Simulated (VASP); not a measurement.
# Ru9CO in VASP: notebook

Runs on Ru9CO. Level: PBE+D3(BJ). Tasks: single point.

Everything below comes from runs of VASP 6.6.1. Logs are shortened: lines on timing, memory, paths and dates and some standing lists are left out, and cuts for length are marked.

## 1. The cell of the first run

The cell holds a slab with vacuum, 11 atoms: a = 4.672 Å, b = 4.672 Å, c = 24.416 Å, α = 90.00°, β = 90.00°, γ = 120.00°.

## 2. Single point, PBE+D3(BJ)

Contents of INCAR:

```
  PREC = Accurate
  ENCUT = 520
  EDIFF = 1E-7
  ISMEAR = 0
  SIGMA = 0.1
  LREAL = F
  LASPH = T
  NELM = 100
  ALGO = Normal
  ISIF = 2
  LWAVE = F
  LCHARG = T
  LDIPOL = T
  IDIPOL = 3
  DIPOL = 0.5 0.5 0.468
  GGA = PE
  IVDW = 12
  LELF = T
  LVHAR = T
  LVACPOTAV = T
  NBANDS = 79
```

Contents of KPOINTS:

```
Automatic mesh
0
Gamma
  6 6 1
```

Contents of POSCAR:

```
Ru9CO
1.0
    4.6723712124      0.0000000000      0.0000000000
   -2.3361856062      4.0463921659      0.0000000000
    0.0000000000      0.0000000000     24.4158179923
Ru C O
9 1 1
Direct
    0.3333333333      0.3333333333      0.3481349673
    0.6666666667      0.0000000000      0.3481349673
    0.0000000000      0.6666666667      0.3481349673
    0.6682893086      0.6682893086      0.4327644146
   -0.0016226419      0.3333333333      0.4327644146
    0.3333333333     -0.0016226419      0.4327644146
    0.3333333333      0.3333333333      0.5213012426
    0.6666666667      0.0000000000      0.5173034277
    0.0000000000      0.6666666667      0.5173034277
    0.3333333333      0.3333333333      0.5989585075
    0.3333333333      0.3333333333      0.6463432774
```

Potentials or basis: VASP PAW PBE potentials, release 64 (Ru_pv, C, O).

Launch:

```console
$ cat potpaw_PBE.64/Ru_pv/POTCAR potpaw_PBE.64/C/POTCAR potpaw_PBE.64/O/POTCAR > POTCAR
$ mpirun -np 1 vasp_std > vasp.out
```

OUTCAR:

```text
PREC = Accurate
   ENCUT = 520
   EDIFF = 1E-7
   ISMEAR = 0
   LREAL = F
   LASPH = T
   NELM = 100
   ISIF = 2
   GGA = PE
   IVDW = 12
 IVDW          = 12

 ion  position               nearest neighbor table
   1  0.333  0.333  0.348-   5 2.59   6 2.59   4 2.59   2 2.70   3 2.70   3 2.70   3 2.70   2 2.70
                             2 2.70
   2  0.667  0.000  0.348-   4 2.59   5 2.59   6 2.59   3 2.70   1 2.70   1 2.70   3 2.70   1 2.70
                             3 2.70
   3  0.000  0.667  0.348-   4 2.59   6 2.59   5 2.59   2 2.70   1 2.70   2 2.70   1 2.70   1 2.70
                             2 2.70
   4  0.668  0.668  0.433-   9 2.58   8 2.58   3 2.59   2 2.59   1 2.59   7 2.67   6 2.69   5 2.69
                             6 2.69   5 2.69   5 2.71   6 2.71
   5  0.998  0.333  0.433-   8 2.58   9 2.58   2 2.59   3 2.59   1 2.59   7 2.67   4 2.69   6 2.69
                             4 2.69   6 2.69   6 2.71   4 2.71
   6  0.333  0.998  0.433-   9 2.58   8 2.58   3 2.59   2 2.59   1 2.59   7 2.67   4 2.69   5 2.69
                             4 2.69   5 2.69   5 2.71   4 2.71
   7  0.333  0.333  0.521-  10 1.90   5 2.67   6 2.67   4 2.67   8 2.70   9 2.70   9 2.70   8 2.70
                             9 2.70   8 2.70
   8  0.667  0.000  0.517-   4 2.58   5 2.58   6 2.58   9 2.70   9 2.70   9 2.70   7 2.70   7 2.70
                             7 2.70
   9  0.000  0.667  0.517-   4 2.58   6 2.58   5 2.58   8 2.70   8 2.70   8 2.70   7 2.70   7 2.70
                             7 2.70
  10  0.333  0.333  0.599-  11 1.16   7 1.90
  11  0.333  0.333  0.646-  10 1.16

  LATTYP: Found a hexagonal cell.
 ALAT       =     4.6723712124
 C/A-ratio  =     5.2255732437

  Lattice vectors:

 A1 = (   4.6723712124,   0.0000000000,   0.0000000000)
 A2 = (  -2.3361856062,   4.0463921659,   0.0000000000)
 A3 = (   0.0000000000,   0.0000000000,  24.4158179923)

Analysis of symmetry for initial positions (statically):
=====================================================================
 Subroutine PRICEL returns:
 Original cell was already a primitive cell.

 Routine SETGRP: Setting up the symmetry group for a
 hexagonal supercell.

 Subroutine GETGRP returns: Found  6 space group operations
 (whereof  2 operations were pure point group operations)
 out of a pool of 24 trial point group operations.

The static configuration has the point symmetry C_1h.
 The point group associated with its full space group is C_3v.

Analysis of symmetry for dynamics (positions and initial velocities):
=====================================================================
 Subroutine PRICEL returns:
 Original cell was already a primitive cell.

 Routine SETGRP: Setting up the symmetry group for a
 hexagonal supercell.

 Subroutine GETGRP returns: Found  6 space group operations
 (whereof  2 operations were pure point group operations)
 out of a pool of 24 trial point group operations.

The dynamic configuration has the point symmetry C_1h.
 The point group associated with its full space group is C_3v.

 Subroutine INISYM returns: Found  6 space group operations
 (whereof  2 operations are pure point group operations),
 and found     1 'primitive' translations

----------------------------------------------------------------------------------------

                                     Primitive cell

  volume of cell :     461.6115

  direct lattice vectors                    reciprocal lattice vectors
     4.672371212  0.000000000  0.000000000     0.214024091  0.123566866  0.000000000
    -2.336185606  4.046392166  0.000000000     0.000000000  0.247133733  0.000000000
     0.000000000  0.000000000 24.415817992     0.000000000  0.000000000  0.040957055

  length of vectors
     4.672371212  4.672371212 24.415817992     0.247133733  0.247133733  0.040957055

  position of ions in fractional coordinates (direct lattice)
     0.333333333  0.333333333  0.348134967
     0.666666667  0.000000000  0.348134967
     0.000000000  0.666666667  0.348134967
     0.668289309  0.668289309  0.432764415
     0.998377358  0.333333333  0.432764415
     0.333333333  0.998377358  0.432764415
     0.333333333  0.333333333  0.521301243
     0.666666667  0.000000000  0.517303428
     0.000000000  0.666666667  0.517303428
     0.333333333  0.333333333  0.598958508
     0.333333333  0.333333333  0.646343277

  ion indices of the primitive-cell ions
   primitive index   ion index
                 1           1
                 2           2
                 3           3
                 4           4
                 5           5
                 6           6
                 7           7
                 8           8
                 9           9
                10          10
                11          11

----------------------------------------------------------------------------------------

 KPOINTS: Automatic mesh

Automatic generation of k-mesh.
 Grid dimensions read from file:
 generate k-points for:    6    6    1

 Generating k-lattice:

  Cartesian coordinates                     Fractional coordinates (reciprocal lattice)
     0.035670682  0.020594478  0.000000000     0.166666667  0.000000000  0.000000000
     0.000000000  0.041188955  0.000000000     0.000000000  0.166666667  0.000000000
     0.000000000  0.000000000  0.040957055     0.000000000  0.000000000  1.000000000

  Length of vectors
     0.041188955  0.041188955  0.040957055

  Shift w.r.t. Gamma in fractional coordinates (k-lattice)
     0.000000000  0.000000000  0.000000000

 Subroutine IBZKPT returns following result:
 ===========================================

 Found      7 irreducible k-points:

 Following reciprocal coordinates:
            Coordinates               Weight
  0.000000  0.000000  0.000000      1.000000
  0.166667 -0.000000  0.000000      6.000000
  0.333333 -0.000000  0.000000      6.000000
  0.500000 -0.000000  0.000000      3.000000
  0.166667  0.166667  0.000000      6.000000
  0.333333  0.166667  0.000000     12.000000
  0.333333  0.333333  0.000000      2.000000
   k-points           NKPTS =      7   k-points in BZ     NKDIM =      7   number of bands    NBANDS=     79
   number of dos      NEDOS =    301   number of ions     NIONS =     11
   total plane-waves  NPLWV = 248832
   dimension x,y,z NGX =    36 NGY =   36 NGZ =  192
   dimension x,y,z NGXF=    72 NGYF=   72 NGZF=  384
   ions per type =               9   1   1
   NGX,Y,Z   is equivalent  to a cutoff of  12.81, 12.81, 13.07 a.u.
   NGXF,Y,Z  is equivalent  to a cutoff of  25.62, 25.62, 26.15 a.u.
 SYSTEM =  unknown system
   PREC   = accura    normal or accurate (medium, high low for compatibility)
   ISTART =      0    job   : 0-new  1-cont  2-samecut
   ICHARG =      2    charge: 1-file 2-atom 10-const
   ISPIN  =      1    spin polarized calculation?
   LNONCOLLINEAR =      F non collinear calculations
   LSORBIT =      F    spin-orbit coupling
   LASPH  =      T    aspherical Exc in radial PAW
   ENCUT  =  520.0 eV  38.22 Ry    6.18 a.u.   8.69  8.69 45.40*2*pi/ulx,y,z
   NELM   =    100;   NELMIN=  2; NELMDL= -5     # of ELM steps
   EDIFF  = 0.1E-06   stopping-criterion for ELM
   LREAL  =      F    real-space projection
   EDIFFG = 0.1E-05   stopping-criterion for IOM
   NSW    =      0    number of steps for IOM
   IBRION =     -1    ionic relax: 0-MD 1-quasi-New 2-CG
   NFREE  =      0    steps in history (QN), initial steepest desc. (CG)
   ISIF   =      2    stress and relaxation
   ISYM   =      2    0-nonsym 1-usesym 2-fastsym
   POTIM  = 0.5000    time-step for ionic-motion
   TEBEG  =    0.0;   TEEND  =   0.0 temperature during run
   PSTRESS=    0.0 pullay stress
   NELECT =     136.0000    total number of electrons
   NUPDOWN=      -1.0000    fix difference up-down
   EMIN   =  10.00;   EMAX   =-10.00  energy-range for DOS
   EFERMI =   0.00;   METHOD = LEGACY
   ISMEAR =     0;   SIGMA  =   0.10  broadening in eV -4-tet -1-fermi 0-gaus
   EFERMI_NEDOS =   21; number of points for ismear=-14 and -15
   IALGO  =     38    algorithm
   IMIX   =      4    mixing-type and parameters
     AMIX     =   0.40;   BMIX     =  1.00
     AMIX_MAG =   1.60;   BMIX_MAG =  1.00
  volume/ion in A,a.u.               =      41.96       283.19
  Fermi-wavevector in a.u.,A,eV,Ry     =   1.089337  2.058549 16.145424  1.186655
  Thomas-Fermi vector in A             =   2.225538
   LORBIT       =      0    0 simple, 1 ext, 2 COOP (PROOUT), +10 PAW based schemes
   GGA     = PE    functional components
   LHFCALC =     F    Hartree Fock is set to
   AEXX    =    0.0000 exact exchange contribution
   IVDW    =    12    specifies the selected vdW correction
   LEPSILON=     F    determine dielectric tensor
   LRPA    =     F    only Hartree local field effects (RPA)
 non-spin polarized calculation
 Gauss-broadening in eV      SIGMA  =   0.10
  energy-cutoff  :      520.00
  volume of cell :      461.61
 maximum number of plane-waves:     12472
 NGX is ok and might be reduce to    36
   NGX = 17   NGY = 17   NGZ = 91

 dipolmoment           0.000000      0.000000     -0.103776 electrons x Angstroem

 number of electron     135.9999979 magnetization

 dipolmoment           0.000000      0.000000      0.075553 electrons x Angstroem

 Free energy of the ion-electron system (eV)
  ---------------------------------------------------
  ext. energy  EPLUGINS =         0.00000000
  ---------------------------------------------------
  free energy    TOTEN  =       -93.68385272 eV

  energy without entropy =      -93.63957504  energy(sigma->0) =      -93.66171388

 E-fermi :  -0.1279     XC(G=0):  -4.9850

 val. band max:       -0.1366576703   @ k =   0.5000  -0.0000   0.0000
 cond. band min:      -0.1268525030   @ k =   0.1667   0.1667   0.0000
 fundamental gap:      0.0098051673
 Fermi energy:        -0.1279354715

 k-point     1 :       0.0000    0.0000    0.0000
  band No.  band energies     occupation
      1     -43.8590      2.00000
      2     -43.7802      2.00000
      3     -43.7353      2.00000
      4     -43.6917      2.00000
      5     -43.6917      2.00000
      6     -43.6035      2.00000
[... 71 lines left out ...]
     78       0.9504      0.00000
     79       1.0994      0.00000

 k-point     2 :       0.1667   -0.0000    0.0000
  band No.  band energies     occupation
      1     -43.8566      2.00000
      2     -43.8386      2.00000
      3     -43.8087      2.00000
      4     -43.6337      2.00000
      5     -43.6294      2.00000
      6     -43.5751      2.00000
[... 71 lines left out ...]
     78       1.2788      0.00000
     79       1.3842      0.00000

 k-point     3 :       0.3333   -0.0000    0.0000
  band No.  band energies     occupation
      1     -43.9337      2.00000
      2     -43.7902      2.00000
      3     -43.7748      2.00000
      4     -43.6703      2.00000
      5     -43.6623      2.00000
      6     -43.4410      2.00000
[... 71 lines left out ...]
     78       1.5412      0.00000
     79       1.6099      0.00000

 k-point     4 :       0.5000   -0.0000    0.0000
  band No.  band energies     occupation
      1     -43.9627      2.00000
      2     -43.7153      2.00000
      3     -43.7133      2.00000
      4     -43.6907      2.00000
      5     -43.6515      2.00000
      6     -43.6283      2.00000
[... 71 lines left out ...]
     78       1.6306      0.00000
     79       1.8065      0.00000

 k-point     5 :       0.1667    0.1667    0.0000
  band No.  band energies     occupation
      1     -43.8754      2.00000
      2     -43.8543      2.00000
      3     -43.7960      2.00000
      4     -43.6564      2.00000
      5     -43.6540      2.00000
      6     -43.4592      2.00000
[... 71 lines left out ...]
     78       1.4360      0.00000
     79       1.4832      0.00000

 k-point     6 :       0.3333    0.1667    0.0000
  band No.  band energies     occupation
      1     -43.9078      2.00000
      2     -43.7728      2.00000
      3     -43.7365      2.00000
      4     -43.6871      2.00000
      5     -43.6811      2.00000
      6     -43.5883      2.00000
[... 71 lines left out ...]
     78       1.3126      0.00000
     79       1.5401      0.00000

 k-point     7 :       0.3333    0.3333    0.0000
  band No.  band energies     occupation
      1     -43.7858      2.00000
      2     -43.7858      2.00000
      3     -43.7599      2.00000
      4     -43.6983      2.00000
      5     -43.6957      2.00000
      6     -43.6957      2.00000
[... 71 lines left out ...]
     78       0.8648      0.00000
     79       0.8648      0.00000

------------------------ aborting loop because EDIFF is reached ----------------------------------------

 Edisp (eV)   -4.02569

 E8    (eV) :    -1.8861

  FORCE on cell =-STRESS in cart. coord.  units (eV):
  Direction    XX          YY          ZZ          XY          YZ          ZX
  --------------------------------------------------------------------------------------
  -------------------------------------------------------------------------------------
  Total      -5.80038    -5.80038     0.82559     0.00000     0.00000    -0.00000
  in kB     -20.13216   -20.13216     2.86547     0.00000     0.00000    -0.00000
  external pressure =      -12.47 kB  Pullay stress =        0.00 kB

 VOLUME and BASIS-vectors are now :
 -----------------------------------------------------------------------------
  energy-cutoff  :      520.00
  volume of cell :      461.61
      direct lattice vectors                 reciprocal lattice vectors
     4.672371212  0.000000000  0.000000000     0.214024091  0.123566866  0.000000000
    -2.336185606  4.046392166  0.000000000     0.000000000  0.247133733  0.000000000
     0.000000000  0.000000000 24.415817992     0.000000000  0.000000000  0.040957055

 POSITION                                       TOTAL-FORCE (eV/Angst)
 -----------------------------------------------------------------------------------
      0.77873      1.34880      8.50000        -0.000000      0.000000      0.142802
      3.11491      0.00000      8.50000        -0.000000      0.000000     -0.093777
     -1.55746      2.69759      8.50000        -0.000000     -0.000000     -0.093777
      1.56125      2.70416     10.56630        -0.008354     -0.014470      0.016829
      3.88606      1.34880     10.56630         0.016709     -0.000000      0.016829
     -0.77494      4.03983     10.56630        -0.008354      0.014470      0.016829
      0.77873      1.34880     12.72800        -0.000000     -0.000000      0.015913
      3.11491      0.00000     12.63039        -0.000000      0.000000      0.000518
     -1.55746      2.69759     12.63039        -0.000000      0.000000      0.000518
      0.77873      1.34880     14.62406        -0.000000     -0.000000     -0.839243
      0.77873      1.34880     15.78100        -0.000000      0.000000      0.816558
 -----------------------------------------------------------------------------------
    total drift:                               -0.000001     -0.000001     -0.000089

  FREE ENERGIE OF THE ION-ELECTRON SYSTEM (eV)
  ---------------------------------------------------
  free  energy   TOTEN  =       -97.7095448822 eV

  energy  without entropy=      -97.6652671952  energy(sigma->0) =      -97.68740604

 vacuum level on the upper side and lower side of the slab         5.661         4.938
```

Wall time 8 min (1 thread of Intel Xeon 6975P-C (Granite Rapids), shared host); peak memory 0.68 GiB.

Results:

- Free energy: -97.7095 eV
- Largest force: 0.839 eV/Å
- Band gap on the k mesh: zero (bands 68 and 69 overlap by 0.49 eV)
- Dispersion energy per atom: -0.366 eV

Forces in eV/Å, atoms in the order of the input:
```
Ru   0.000  0.000  0.143
Ru   0.000  0.000 -0.094
Ru   0.000  0.000 -0.094
Ru  -0.008 -0.014  0.017
Ru   0.017  0.000  0.017
Ru  -0.008  0.014  0.017
Ru   0.000  0.000  0.016
Ru   0.000  0.000  0.001
Ru   0.000  0.000  0.001
C    0.000  0.000 -0.839
O    0.000  0.000  0.817
```

Levels at points of the mesh, in eV from the Fermi level:
| k point | band 66 | band 67 | band 68 | band 69 | band 70 | band 71 |
| --- | --- | --- | --- | --- | --- | --- |
| (0.00, 0.00, 0.00) | -0.76 | -0.76 | -0.23 | 0.22 | 0.22 | 0.51 |
| (0.50, 0.00, 0.00) | -0.32 | -0.01 | 0.29 | 0.37 | 0.39 | 0.44 |

(Part 1 of 2 ends here.)

The gap in the log of VASP goes by the Fermi energy; the results here count the filled bands.